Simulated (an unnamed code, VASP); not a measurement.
# Cross-check of SnS between VASP and the unnamed code, part 2 of 2

One calculation is typed for both programs; each brings its own data sets. How far apart do they land? Of the first pair: The structure shown is the start of the unnamed-code relaxation below; VASP solves that cell, so the two are compared at the walk's first step.

VASP 6.6.1 and the unnamed code.

So far: The structure; the unnamed code: relaxation, PBE; VASP: single point, PBE, start cell, pair 1.

### 3. VASP: single point, PBE, start cell, pair 1 (continued)

Level of this step: PBE; plane waves and PAW (Sn_d, S) (VASP).

Numbers of over 12 decimals in the logs are rounded to 6 here.

OUTCAR, selected parts (step 3):

```text
ion  position               nearest neighbor table
   1  0.000  0.000  0.368-   3 2.63   4 2.67   4 2.67
   2  0.500  0.500  0.270-   4 2.63   3 2.67   3 2.67
   3  0.099  0.000  0.281-   1 2.63   2 2.67   2 2.67
   4  0.599  0.500  0.357-   2 2.63   1 2.67   1 2.67

  LATTYP: Found a simple orthorhombic cell.
 ALAT       =     3.9870000000
 B/A-ratio  =     1.0870328568
 C/A-ratio  =     7.4368898921

 Subroutine GETGRP returns: Found  4 space group operations
 (whereof  2 operations were pure point group operations)

The static configuration has the point symmetry C_1h.
 The point group associated with its full space group is C_2v.

 Found     16 irreducible k-points:

   k-points           NKPTS =     16   k-points in BZ     NKDIM =     16   number of bands    NBANDS=     26

   dimension x,y,z NGX =    28 NGY =   28 NGZ =  196
   dimension x,y,z NGXF=    56 NGYF=   56 NGZF=  392

   ENCUT  =  400.0 eV  29.40 Ry    5.42 a.u.   7.07  6.50 48.35*2*pi/ulx,y,z

   NELECT =      40.0000    total number of electrons

 k-points in reciprocal lattice and weights: Automatic mesh
   0.00000000  0.00000000  0.00000000       0.024
   0.16666667  0.00000000  0.00000000       0.048
   0.33333333  0.00000000  0.00000000       0.048
   0.50000000  0.00000000  0.00000000       0.024
   0.00000000  0.14285714  0.00000000       0.048
   0.16666667  0.14285714  0.00000000       0.095
   0.33333333  0.14285714  0.00000000       0.095
   0.50000000  0.14285714  0.00000000       0.048
   0.00000000  0.28571429  0.00000000       0.048
[...]
0.33333333  0.42857143  0.00000000       0.095
   0.50000000  0.42857143  0.00000000       0.048

 dipolmoment           0.000000      0.000000     -0.000000 electrons x Angstroem

 average (electrostatic) potential at core
       1-109.1657       2-109.1657       3 -93.6315       4 -93.6315

 E-fermi :  -1.8863

 k-point     1 :       0.0000    0.0000    0.0000
  band No.  band energies     occupation
    ...
     16      -5.7330      2.00000
     17      -5.5858      2.00000
     18      -4.3976      2.00000
     19      -4.3401      2.00000
     20      -2.7130      2.00000
     21      -1.0760      0.00000
     22       0.6016      0.00000
     23       1.0836      0.00000
     24       1.3709      0.00000
     25       1.9812      0.00000
    ...

 k-point     2 :       0.1667    0.0000    0.0000
  band No.  band energies     occupation
    ...
     16      -5.4326      2.00000
     17      -5.3260      2.00000
     18      -4.3451      2.00000
     19      -3.6786      2.00000
     20      -2.9605      2.00000
     21      -0.8058      0.00000
     22       0.4299      0.00000
     23       0.7317      0.00000
     24       1.4206      0.00000
     25       1.5767      0.00000
    ...

 k-point     3 :       0.3333    0.0000    0.0000
  band No.  band energies     occupation
    ...
     16      -5.0264      2.00000
     17      -4.7115      2.00000
     18      -4.3135      2.00000
     19      -3.3533      2.00000
     20      -2.7067      2.00000
     21      -0.7374      0.00000
     22      -0.1355      0.00000
     23       0.4118      0.00000
     24       0.7792      0.00000
     25       1.5911      0.00000
    ...

  Total        1.1410082      1.2160561     -0.3601520      0.0000000      0.0000000      0.0000000
  in kB        3.5680146      3.8026947     -1.1262213      0.0000000      0.0000000      0.0000000
  external PRESSURE =       2.0814960 kB  Pullay stress =       0.0000000 kB

  energy-cutoff  :      400.00
  volume of cell :      512.36
      direct lattice vectors                 reciprocal lattice vectors
     4.334000000  0.000000000  0.000000000     0.230733733  0.000000000  0.000000000
     0.000000000  3.987000000  0.000000000     0.000000000  0.250815149  0.000000000
     0.000000000  0.000000000 29.650880000     0.000000000  0.000000000  0.033725812

 POSITION                                       TOTAL-FORCE (eV/Angst)
 -----------------------------------------------------------------------------------
      0.00000      0.00000     10.92544         0.197556      0.000000     -0.027240
      2.16700      1.99350      8.00000         0.197556      0.000000      0.027240
      0.42950      0.00000      8.33376        -0.197556      0.000000      0.108248
      2.59650      1.99350     10.59168        -0.197556      0.000000     -0.108248
 -----------------------------------------------------------------------------------
    total drift:                                0.000061      0.000000     -0.000042

  FREE ENERGIE OF THE ION-ELECTRON SYSTEM (eV)
  ---------------------------------------------------
  free  energy   TOTEN  =       -17.5255559463 eV

  energy  without entropy=      -17.5255559264  energy(sigma->0) =      -17.52555594

 vacuum level on the upper side and lower side of the slab         1.987         1.987

 total charge
# of ion       s       p       d       tot
------------------------------------------
    1        1.357   0.738   9.997  12.092
    2        1.357   0.738   9.997  12.092
    3        1.351   2.351   0.000   3.702
    4        1.351   2.351   0.000   3.702
--------------------------------------------------
tot          5.415   6.177  19.995  31.587

[... 3 further parts left out ...]
```

### 4. Differences

Known differences besides the potentials themselves: the unnamed code cuts the interaction across the vacuum, VASP repeats the sheet with a dipole correction (LDIPOL); the cutoff is 420 eV in the unnamed code and 400 eV in VASP. Total energies have different zeros and are not compared.

Forces (eV/Å; atoms numbered as in POSCAR):

| atom | unnamed code x, y, z | VASP x, y, z |
| --- | --- | --- |
| Sn1 | 0.191, 0.000, -0.027 | 0.198, 0.000, -0.027 |
| Sn2 | 0.191, 0.000, 0.027 | 0.198, 0.000, 0.027 |
| S3 | -0.191, 0.000, 0.111 | -0.198, 0.000, 0.108 |
| S4 | -0.191, 0.000, -0.111 | -0.198, 0.000, -0.108 |

The forces differ by 3.7 meV/Å r.m.s., which is 3.0 % of the r.m.s. force of 0.123 eV/Å (both taken over all components). Where the cell holds vacuum, a pressure given here is an average over it and none of the material.

### 5. The unnamed code: relaxation, PBE

This run makes the geometry at which the two programs are then compared.

The structure compared here is the end of the unnamed-code relaxation.

This is the run of step 2 again, met here at its other cell.

### 6. VASP: single point, PBE, relaxed cell, pair 2

The same cell, functional, mesh and smearing now go to VASP, with its own data sets.

Contents of INCAR:

```
SYSTEM = SnS
PREC = Accurate
ENCUT = 400
EDIFF = 1E-06
NELM = 120
ISMEAR = -1
SIGMA = 0.05
LREAL = .FALSE.
ALGO = Normal
GGA = PE
NBANDS = 26
LORBIT = 11
LWAVE = .FALSE.
LCHARG = .FALSE.
ISIF = 2
LDIPOL = .TRUE.
IDIPOL = 3
DIPOL = 0.5 0.5 0.319
LVHAR = .TRUE.
LASPH = .TRUE.
GGA_COMPAT = .FALSE.
EFERMI = MIDGAP
NELMDL = -8
KPAR = 2
```

Contents of POSCAR:

```
SnS
1.0
    4.3332099890      0.0000000000      0.0000000000
    0.0000000000      4.0664074437      0.0000000000
    0.0000000000      0.0000000000     29.6508800199
Sn S
2 2
Direct
    0.0078833684      0.0000000000      0.3672821306
    0.5078833684      0.5000000000      0.2709936976
    0.0912166316      0.0000000000      0.2806811898
    0.5912166316      0.5000000000      0.3575946384
```

Contents of KPOINTS:

```
Automatic mesh
0
Gamma
6 7 1
0 0 0
```

Potentials, in the order of the species: Sn_d and S (PBE family, release 64).

Started as:

```console
> mpirun -np 2 vasp_std
```

Log:

```text
[... set-up lines as in an earlier step ...]
 entering main loop
       N       E                     dE             d eps       ncg     rms          rms(c)
DAV:   1     0.251267338113E+03    0.25127E+03   -0.15593E+04  1088   0.991E+02
DAV:   2     0.162322670796E+02   -0.23504E+03   -0.23167E+03   992   0.250E+02
DAV:   3    -0.175014991203E+02   -0.33734E+02   -0.33560E+02  1150   0.105E+02
DAV:   4    -0.184025804263E+02   -0.90108E+00   -0.89725E+00   932   0.216E+01
[...]
DAV:  24    -0.175506716884E+02   -0.87168E-05   -0.30539E-07   716   0.134E-03    0.794E-04
DAV:  25    -0.175506741896E+02   -0.25011E-05   -0.71428E-08   774   0.870E-04    0.167E-04
DAV:  26    -0.175506751802E+02   -0.99065E-06   -0.12317E-08   622   0.432E-04
   1 F= -.17550675E+02 E0= -.17550675E+02  d E =-.180582E-07
```

OUTCAR, selected parts (step 6):

```text
  Total       -0.0595611     -0.0005577     -0.0370447      0.0000000      0.0000000      0.0000000
  in kB       -0.1826480     -0.0017101     -0.1136001      0.0000000      0.0000000      0.0000000
  external PRESSURE =      -0.0993194 kB  Pullay stress =       0.0000000 kB

 POSITION                                       TOTAL-FORCE (eV/Angst)
 -----------------------------------------------------------------------------------
      0.03416      0.00000     10.89024         0.004758      0.000000     -0.001738
      2.20077      2.03320      8.03520         0.004758      0.000000      0.001738
      0.39526      0.00000      8.32244        -0.004758      0.000000     -0.002073
      2.56187      2.03320     10.60300        -0.004758      0.000000      0.002073
 -----------------------------------------------------------------------------------
    total drift:                               -0.000358      0.000000     -0.000206

  FREE ENERGIE OF THE ION-ELECTRON SYSTEM (eV)
  ---------------------------------------------------
  free  energy   TOTEN  =       -17.5506751802 eV

  energy  without entropy=      -17.5506751621  energy(sigma->0) =      -17.55067517

[... 1 part as in an earlier step ...]

[... 2 further parts left out ...]
[key lines of the parts left out:]
E-fermi :  -1.9987
```

### 7. Comparison

Both answers:

| quantity | unnamed code | VASP | difference |
| --- | --- | --- | --- |
| gap on the k mesh (eV) | 1.621 | 1.620 | +0.001 |

The largest component of a force difference here is 5 meV/Å. A gap on the mesh is an upper bound, since the band edges may lie between its points. Where the cell holds vacuum, a pressure given here is an average over it and none of the material.

### 8. Results

* r.m.s. force difference (single point, PBE, start cell, pair 1): 3.7 meV/Å
* difference in gap on the k mesh (single point, PBE, relaxed cell, pair 2): 9.3e-4 eV

The r.m.s. force difference is 3.7 meV/Å (single point, PBE, start cell, pair 1), within the 12 meV/Å picked in this series as the mark of a large difference. How closely two codes agree says nothing of how well the functional describes the real material.

[Lines on the potential files, build, host, timing and source positions are cut from VASP's logs without a mark.]

[Logs are printed without paths, hosts, clocks, repeated set-up lines and the standing remarks that a program may print on its own settings, such as how far it seeks lower states.]

[Hosts, paths, dates, database ids (printed as entryN), source tags and the programs' standing remarks are cut or masked in the printed files.]

[VASP runs that did not converge can be left out without a line of their own.]
